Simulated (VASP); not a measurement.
# SiO2 in VASP: single point with PBE-based screened hybrid with 40 % exact exchange

Aim: the single point of SiO2 with PBE-based screened hybrid with 40 % exact exchange.

Everything below comes from runs of VASP 6.6.1. Logs are shortened: lines on timing, memory, paths and dates and some standing lists are left out, and cuts for length are marked.

### 1 The cell of the first run

The typed cell holds 54 atoms: a = 4.948 Å, b = 14.843 Å, c = 10.882 Å, α = 90.00°, β = 90.00°, γ = 120.00°.

### 2 Single point, PBE-based screened hybrid with 40 % exact exchange

Input file POSCAR:

```
SiO2
1.0
    4.9477341250      0.0000000000      0.0000000000
   -7.4216011900     12.8545903300      0.0000000000
    0.0000000000      0.0000000000     10.8819685000
Si O
18 36
Direct
    0.5239088912      0.1746456867     -0.0000217664
   -0.0000682156      0.1586814447      0.3333587545
    0.4761782969      0.0000060236      0.1666678379
    0.5239088912      0.1746456867      0.4999782336
   -0.0000682156      0.1586814447      0.8333587545
    0.4761782969      0.0000060236      0.6666678379
    0.5239088912      0.5079790200     -0.0000217664
   -0.0000682156      0.4920147780      0.3333587545
    0.4761782969      0.3333393570      0.1666678379
    0.5239088912      0.5079790200      0.4999782336
   -0.0000682156      0.4920147780      0.8333587545
    0.4761782969      0.3333393570      0.6666678379
    0.5239088912      0.8413123533     -0.0000217664
   -0.0000682156      0.8253481114      0.3333587545
    0.4761782969      0.6666726903      0.1666678379
    0.5239088912      0.8413123533      0.4999782336
   -0.0000682156      0.8253481114      0.8333587545
    0.4761782969      0.6666726903      0.6666678379
    0.2563092953      0.1384269611      0.3974418766
    0.5843562117      0.2803479010      0.0639908371
    0.1591099415      0.2477420459      0.2306704230
    0.4159122864      0.0855992795      0.1026591263
    0.7432823993      0.0529884001      0.2693395343
    0.8410108934      0.1948955907      0.4358933766
    0.2563092953      0.1384269611      0.8974418766
    0.5843562117      0.2803479010      0.5639908371
    0.1591099415      0.2477420459      0.7306704230
    0.4159122864      0.0855992795      0.6026591263
    0.7432823993      0.0529884001      0.7693395343
    0.8410108934      0.1948955907      0.9358933766
    0.2563092953      0.4717602945      0.3974418766
    0.5843562117      0.6136812344      0.0639908371
    0.1591099415      0.5810753792      0.2306704230
    0.4159122864      0.4189326128      0.1026591263
    0.7432823993      0.3863217334      0.2693395343
    0.8410108934      0.5282289241      0.4358933766
    0.2563092953      0.4717602945      0.8974418766
    0.5843562117      0.6136812344      0.5639908371
    0.1591099415      0.5810753792      0.7306704230
    0.4159122864      0.4189326128      0.6026591263
    0.7432823993      0.3863217334      0.7693395343
    0.8410108934      0.5282289241      0.9358933766
    0.2563092953      0.8050936278      0.3974418766
    0.5843562117      0.9470145677      0.0639908371
    0.1591099415      0.9144087125      0.2306704230
    0.4159122864      0.7522659461      0.1026591263
    0.7432823993      0.7196550667      0.2693395343
    0.8410108934      0.8615622574      0.4358933766
    0.2563092953      0.8050936278      0.8974418766
    0.5843562117      0.9470145677      0.5639908371
    0.1591099415      0.9144087125      0.7306704230
    0.4159122864      0.7522659461      0.6026591263
    0.7432823993      0.7196550667      0.7693395343
    0.8410108934      0.8615622574      0.9358933766
```

Input file INCAR.step1:

```
PREC = Accurate
ENCUT = 520
EDIFF = 1E-5
ISMEAR = -1
SIGMA = 0.01
LREAL = Auto
LASPH = T
NELM = 100
ALGO = Normal
ISIF = 2
LWAVE = T
LCHARG = F
GGA = PE
NBANDS = 177
LUSENCCL = F
```

Input file INCAR.step2:

```
PREC = Accurate
ENCUT = 520
EDIFF = 1E-6
ISMEAR = -1
SIGMA = 0.01
LREAL = Auto
LASPH = T
NELM = 100
ALGO = Normal
ISIF = 2
LWAVE = F
LCHARG = F
GGA = PE
LHFCALC = T
AEXX = 0.4
HFSCREEN = 0.2078698737088
PRECFOCK = Fast
ISTART = 1
NBANDS = 177
LUSENCCL = F
```

Input file KPOINTS:

```
regular mesh
0
Gamma
  2 1 1
```

Potentials or basis: VASP PAW PBE potentials, release 64 (Si, O).

On the command line:

```sh
cat potpaw_PBE.64/Si/POTCAR potpaw_PBE.64/O/POTCAR > POTCAR
cp INCAR.step1 INCAR
mpirun -np 1 vasp_std > vasp.out
cp INCAR.step2 INCAR
mpirun -np 1 vasp_std > vasp.out
```

OUTCAR:

```text
PREC = Accurate
   ENCUT = 520
   EDIFF = 1E-6
   ISMEAR = -1
   LREAL = Auto
   LASPH = T
   NELM = 100
   ISIF = 2
   GGA = PE
   LHFCALC = T
   AEXX = 0.4
   HFSCREEN = 0.2078698737088
   PRECFOCK = Fast
   ISTART = 1

 ion  position               nearest neighbor table
   1  0.524  0.175  1.000-  30 1.60  20 1.60  22 1.60  25 1.60   5 3.07   5 3.07   9 3.07   3 3.07

   2  1.000  0.159  0.333-  23 1.60  19 1.60  24 1.60  21 1.60   4 3.07   3 3.07   4 3.07   9 3.07

   3  0.476  0.000  0.167-  22 1.60  45 1.60  23 1.60  44 1.60   2 3.07  13 3.07   1 3.07  14 3.07
[... 65 lines left out ...]
  53  0.743  0.720  0.769-  17 1.60  18 1.60
  54  0.841  0.862  0.936-  13 1.60  17 1.60

  LATTYP: Found a base centered orthorhombic cell.
 ALAT       =     4.9477341250
 B/A-ratio  =     5.1961524226
 C/A-ratio  =     2.1993842484

  Lattice vectors:

 A1 = (   2.4738670650, -12.8545903300,   0.0000000000)
 A2 = (   2.4738670600,  12.8545903300,   0.0000000000)
 A3 = (   0.0000000000,   0.0000000000,  10.8819685000)

Analysis of symmetry for initial positions (statically):
=====================================================================
 Subroutine PRICEL returns following result:

  LATTYP: Found a hexagonal cell.
 ALAT       =     4.9477341250
 C/A-ratio  =     1.0996921242

  Lattice vectors:

 A1 = (   4.9477341250,   0.0000000000,   0.0000000000)
 A2 = (  -2.4738670631,   4.2848634429,   0.0000000000)
 A3 = (   0.0000000000,   0.0000000000,   5.4409842500)

   6 primitive cells build up your supercell.

 Routine SETGRP: Setting up the symmetry group for a
 base centered orthorhombic supercell.

 Subroutine GETGRP returns: Found  1 space group operations
 (whereof  1 operations were pure point group operations)
 out of a pool of  8 trial point group operations.

The static configuration has the point symmetry C_1 .

Analysis of symmetry for dynamics (positions and initial velocities):
=====================================================================
 Subroutine PRICEL returns following result:

  LATTYP: Found a hexagonal cell.
 ALAT       =     4.9477341250
 C/A-ratio  =     1.0996921242

  Lattice vectors:

 A1 = (   4.9477341250,   0.0000000000,   0.0000000000)
 A2 = (  -2.4738670631,   4.2848634429,   0.0000000000)
 A3 = (   0.0000000000,   0.0000000000,   5.4409842500)

   6 primitive cells build up your supercell.

 Routine SETGRP: Setting up the symmetry group for a
 base centered orthorhombic supercell.

 Subroutine GETGRP returns: Found  1 space group operations
 (whereof  1 operations were pure point group operations)
 out of a pool of  8 trial point group operations.

The dynamic configuration has the point symmetry C_1 .

 Subroutine INISYM returns: Found  1 space group operations
 (whereof  1 operations are pure point group operations),
 and found     6 'primitive' translations

----------------------------------------------------------------------------------------

                                     Primitive cell

  volume of cell :     115.3509

  direct lattice vectors                    reciprocal lattice vectors
     4.947734125  0.000000000  0.000000000     0.202112720  0.116689833 -0.000000000
    -2.473867063  4.284863443  0.000000000     0.000000000  0.233379666  0.000000000
     0.000000000  0.000000000  5.440984250     0.000000000 -0.000000000  0.183790277

  length of vectors
     4.947734125  4.947734125  5.440984250     0.233379666  0.233379666  0.183790277

  position of ions in fractional coordinates (direct lattice)
[... 55 lines left out ...]
|        The reciprocal lattice is base centered orthorhombic,                |
|        whereas your k-lattice is simple monoclinic.                         |
|                                                                             |
|     Results are often still useful ...                                      |
|                                                                             |
 -----------------------------------------------------------------------------

 WARNING: IBZKPT: internal override: KBLOWUP is changed to .FALSE.
      ... skipping the blow-up phase ...

 Subroutine IBZKPT returns following result:
 ===========================================

 Found      2 irreducible k-points:

 Following reciprocal coordinates:
            Coordinates               Weight
  0.000000  0.000000  0.000000      1.000000
  0.500000  0.000000  0.000000      1.000000
   k-points           NKPTS =      2   k-points in BZ     NKDIM =      2   number of bands    NBANDS=    177
   number of dos      NEDOS =    301   number of ions     NIONS =     54
   total plane-waves  NPLWV = 376320
   dimension x,y,z NGX =    40 NGY =  112 NGZ =   84
   dimension x,y,z NGXF=    80 NGYF=  224 NGZF=  168
   ions per type =              18  36
   NGX,Y,Z   is equivalent  to a cutoff of  13.44, 12.54, 12.83 a.u.
   NGXF,Y,Z  is equivalent  to a cutoff of  26.88, 25.09, 25.67 a.u.
 SYSTEM =  unknown system
   PREC   = accura    normal or accurate (medium, high low for compatibility)
   ISTART =      1    job   : 0-new  1-cont  2-samecut
   ICHARG =      0    charge: 1-file 2-atom 10-const
   ISPIN  =      1    spin polarized calculation?
   LNONCOLLINEAR =      F non collinear calculations
   LSORBIT =      F    spin-orbit coupling
   LASPH  =      T    aspherical Exc in radial PAW
   ENCUT  =  520.0 eV  38.22 Ry    6.18 a.u.   9.20 27.60 20.23*2*pi/ulx,y,z
   NELM   =    100;   NELMIN=  2; NELMDL=  0     # of ELM steps
   EDIFF  = 0.1E-05   stopping-criterion for ELM
   LREAL  =      T    real-space projection
   EDIFFG = 0.1E-04   stopping-criterion for IOM
   NSW    =      0    number of steps for IOM
   IBRION =     -1    ionic relax: 0-MD 1-quasi-New 2-CG
   NFREE  =      0    steps in history (QN), initial steepest desc. (CG)
   ISIF   =      2    stress and relaxation
   ISYM   =      3    0-nonsym 1-usesym 2-fastsym
   POTIM  = 0.5000    time-step for ionic-motion
   TEBEG  =    0.0;   TEEND  =   0.0 temperature during run
   PSTRESS=    0.0 pullay stress
   NELECT =     288.0000    total number of electrons
   NUPDOWN=      -1.0000    fix difference up-down
   EMIN   =  10.00;   EMAX   =-10.00  energy-range for DOS
   EFERMI =   0.00;   METHOD = LEGACY
   ISMEAR =    -1;   SIGMA  =   0.01  broadening in eV -4-tet -1-fermi 0-gaus
   EFERMI_NEDOS =   21; number of points for ismear=-14 and -15
   IALGO  =     38    algorithm
   IMIX   =      1    mixing-type and parameters
     AMIX     =   0.40;   BMIX     =  1.00
     AMIX_MAG =   1.60;   BMIX_MAG =  1.00
  volume/ion in A,a.u.               =      12.82        86.49
  Fermi-wavevector in a.u.,A,eV,Ry     =   1.222217  2.309655 20.324578  1.493814
  Thomas-Fermi vector in A             =   2.357372
   LORBIT       =      0    0 simple, 1 ext, 2 COOP (PROOUT), +10 PAW based schemes
   GGA     = PE    functional components
   LHFCALC =     T    Hartree Fock is set to
   PRECFOCK=fast      Normal, Fast or Accurate (Low or Medium for compatibility)
   ENCUT4O =  -1.0   cutoff for four orbital integrals eV
   NKREDX  =     1    reduce k-point grid by
   NKREDY  =     1    reduce k-point grid by
   NKREDZ  =     1    reduce k-point grid by
   AEXX    =    0.4000 exact exchange contribution
   HFSCREEN=    0.2079 screening length (either q_TF or 0.3 A-1)
   HFSCREENC=   0.2079 screening length for correlation (either q_TF or 0.3 A-1)
   ENCUTFOCK=  -1.0 apply spherical cutoff to Coloumb kernel
   IVDW    =     0    specifies the selected vdW correction
   LEPSILON=     F    determine dielectric tensor
   LRPA    =     F    only Hartree local field effects (RPA)
 non-spin polarized calculation
  energy-cutoff  :      520.00
  volume of cell :      692.11
 maximum number of plane-waves:     18650
 NGX is ok and might be reduce to    40
  NGX = 20; NGY = 60; NGZ = 48

 number of electron     287.9999997 magnetization

 Free energy of the ion-electron system (eV)
  ---------------------------------------------------
  ext. energy  EPLUGINS =         0.00000000
  ---------------------------------------------------
  free energy    TOTEN  =      -585.06486271 eV

  energy without entropy =     -585.06486271  energy(sigma->0) =     -585.06486271

 E-fermi :  -0.9652     XC(G=0):  -6.5583

 val. band max:       -1.2534572750   @ k =   0.5000   0.0000   0.0000
 cond. band min:       7.6878447338   @ k =   0.0000   0.0000   0.0000
 fundamental gap:      8.9413020088
 Fermi energy:        -0.9651853359

 k-point     1 :       0.0000    0.0000    0.0000
  band No.  band energies     occupation
      1     -23.2115      2.00000
      2     -22.8914      2.00000
      3     -22.8914      2.00000
      4     -22.7124      2.00000
      5     -22.7118      2.00000
      6     -22.6496      2.00000
[... 148 lines left out ...]
    155      11.1947      0.00000
    156      11.1976      0.00000

 k-point     2 :       0.5000    0.0000    0.0000
  band No.  band energies     occupation
      1     -22.6965      2.00000
      2     -22.6965      2.00000
      3     -22.6898      2.00000
      4     -22.6275      2.00000
      5     -22.6213      2.00000
      6     -22.6213      2.00000
[... 148 lines left out ...]
    155      11.1599      0.00000
    156      11.3944      0.00000
 [bands above 156 left out]

------------------------ aborting loop because EDIFF is reached ----------------------------------------

  FORCE on cell =-STRESS in cart. coord.  units (eV):
  Direction    XX          YY          ZZ          XY          YZ          ZX
  --------------------------------------------------------------------------------------
  -------------------------------------------------------------------------------------
  Total       -0.1388562      0.4517813     -0.1290955     -0.0320239      0.1137040     -0.0054981
  in kB       -0.3214430      1.0458437     -0.2988474     -0.0741333      0.2632173     -0.0127277
  external PRESSURE =       0.1418511 kB  Pullay stress =       0.0000000 kB

 VOLUME and BASIS-vectors are now :
 -----------------------------------------------------------------------------
  energy-cutoff  :      520.00
  volume of cell :      692.11
      direct lattice vectors                 reciprocal lattice vectors
     4.947734125  0.000000000  0.000000000     0.202112720  0.116689833 -0.000000000
    -7.421601190 12.854590330  0.000000000     0.000000000  0.077793222  0.000000000
     0.000000000  0.000000000 10.881968500     0.000000000 -0.000000000  0.091895138

 POSITION                                       TOTAL-FORCE (eV/Angst)
 -----------------------------------------------------------------------------------
      1.29601      2.24500     10.88173         0.014156      0.029822      0.003333
      3.76973      2.03978      3.62760         0.024186     -0.024828     -0.006897
      2.35596      0.00008      1.81367        -0.044170     -0.005164     -0.002572
      1.29601      2.24500      5.44075         0.014156      0.029822      0.003333
      3.76973      2.03978      9.06858         0.024186     -0.024828     -0.006897
      2.35596      0.00008      7.25466        -0.044170     -0.005164     -0.002572
[... 46 lines left out ...]
     -1.66343      9.25087      8.37193        -0.033397      0.029841     -0.006441
     -2.23307     11.07503     10.18436        -0.006458     -0.045282     -0.010533
 -----------------------------------------------------------------------------------
    total drift:                               -0.013049      0.016644     -0.002110

  FREE ENERGIE OF THE ION-ELECTRON SYSTEM (eV)
  ---------------------------------------------------
  free  energy   TOTEN  =      -585.0648627129 eV

  energy  without entropy=     -585.0648627129  energy(sigma->0) =     -585.06486271
```

It took 5.5 min on 1 × NVIDIA H100 80GB with 1 thread of AMD EPYC 7R13 (Zen 3), shared host; peak memory 1.6 GiB.

What came out:

```
Free energy            : -585.0649 eV
Pressure               : 0.0 GPa
Largest force          : 0.049 eV/Å
Band gap on the k mesh : 8.94 eV
```

Forces on the atoms (eV/Å):
```
Si   0.014  0.030  0.003
Si   0.024 -0.025 -0.007
Si  -0.044 -0.005 -0.003
Si   0.014  0.030  0.003
Si   0.024 -0.025 -0.007
Si  -0.044 -0.005 -0.003
Si   0.014  0.030  0.003
Si   0.024 -0.025 -0.007
Si  -0.044 -0.005 -0.003
Si   0.014  0.030  0.003
Si   0.024 -0.025 -0.007
Si  -0.044 -0.005 -0.003
Si   0.014  0.030  0.003
Si   0.024 -0.025 -0.007
Si  -0.044 -0.005 -0.003
Si   0.014  0.030  0.003
Si   0.024 -0.025 -0.007
Si  -0.044 -0.005 -0.003
O   -0.006  0.048  0.010
O   -0.036 -0.028  0.009
O    0.044 -0.019  0.011
O    0.045  0.014 -0.007
O   -0.033  0.030 -0.006
O   -0.006 -0.045 -0.011
O   -0.006  0.048  0.010
O   -0.036 -0.028  0.009
O    0.044 -0.019  0.011
O    0.045  0.014 -0.007
O   -0.033  0.030 -0.006
O   -0.006 -0.045 -0.011
O   -0.006  0.048  0.010
O   -0.036 -0.028  0.009
O    0.044 -0.019  0.011
O    0.045  0.014 -0.007
O   -0.033  0.030 -0.006
O   -0.006 -0.045 -0.011
O   -0.006  0.048  0.010
O   -0.036 -0.028  0.009
O    0.044 -0.019  0.011
O    0.045  0.014 -0.007
O   -0.033  0.030 -0.006
O   -0.006 -0.045 -0.011
O   -0.006  0.048  0.010
O   -0.036 -0.028  0.009
O    0.044 -0.019  0.011
O    0.045  0.014 -0.007
O   -0.033  0.030 -0.006
O   -0.006 -0.045 -0.011
O   -0.006  0.048  0.010
O   -0.036 -0.028  0.009
O    0.044 -0.019  0.011
O    0.045  0.014 -0.007
O   -0.033  0.030 -0.006
O   -0.006 -0.045 -0.011
```

Stress tensor (GPa, compression positive):
```
-0.03 -0.01  0.00
-0.01  0.10  0.03
 0.00  0.03 -0.03
```

Levels at points of the mesh, in eV from the valence-band top:
```csv
k point,band 141,band 142,band 143,band 144,band 145,band 146,band 147,band 148
"(0.00, 0.00, 0.00)",-0.12,-0.12,-0.07,-0.07,8.94,10.40,10.40,10.95
"(0.50, 0.00, 0.00)",-0.22,-0.01,-0.01,0.00,11.17,11.17,11.30,12.07
```

Caveat: the k points lie up to 0.65 Å⁻¹ apart; the PAW data sets were made with another functional, which shifts forces and pressure a little; an odd mesh through Γ misses points on the zone boundary, where band edges can lie.
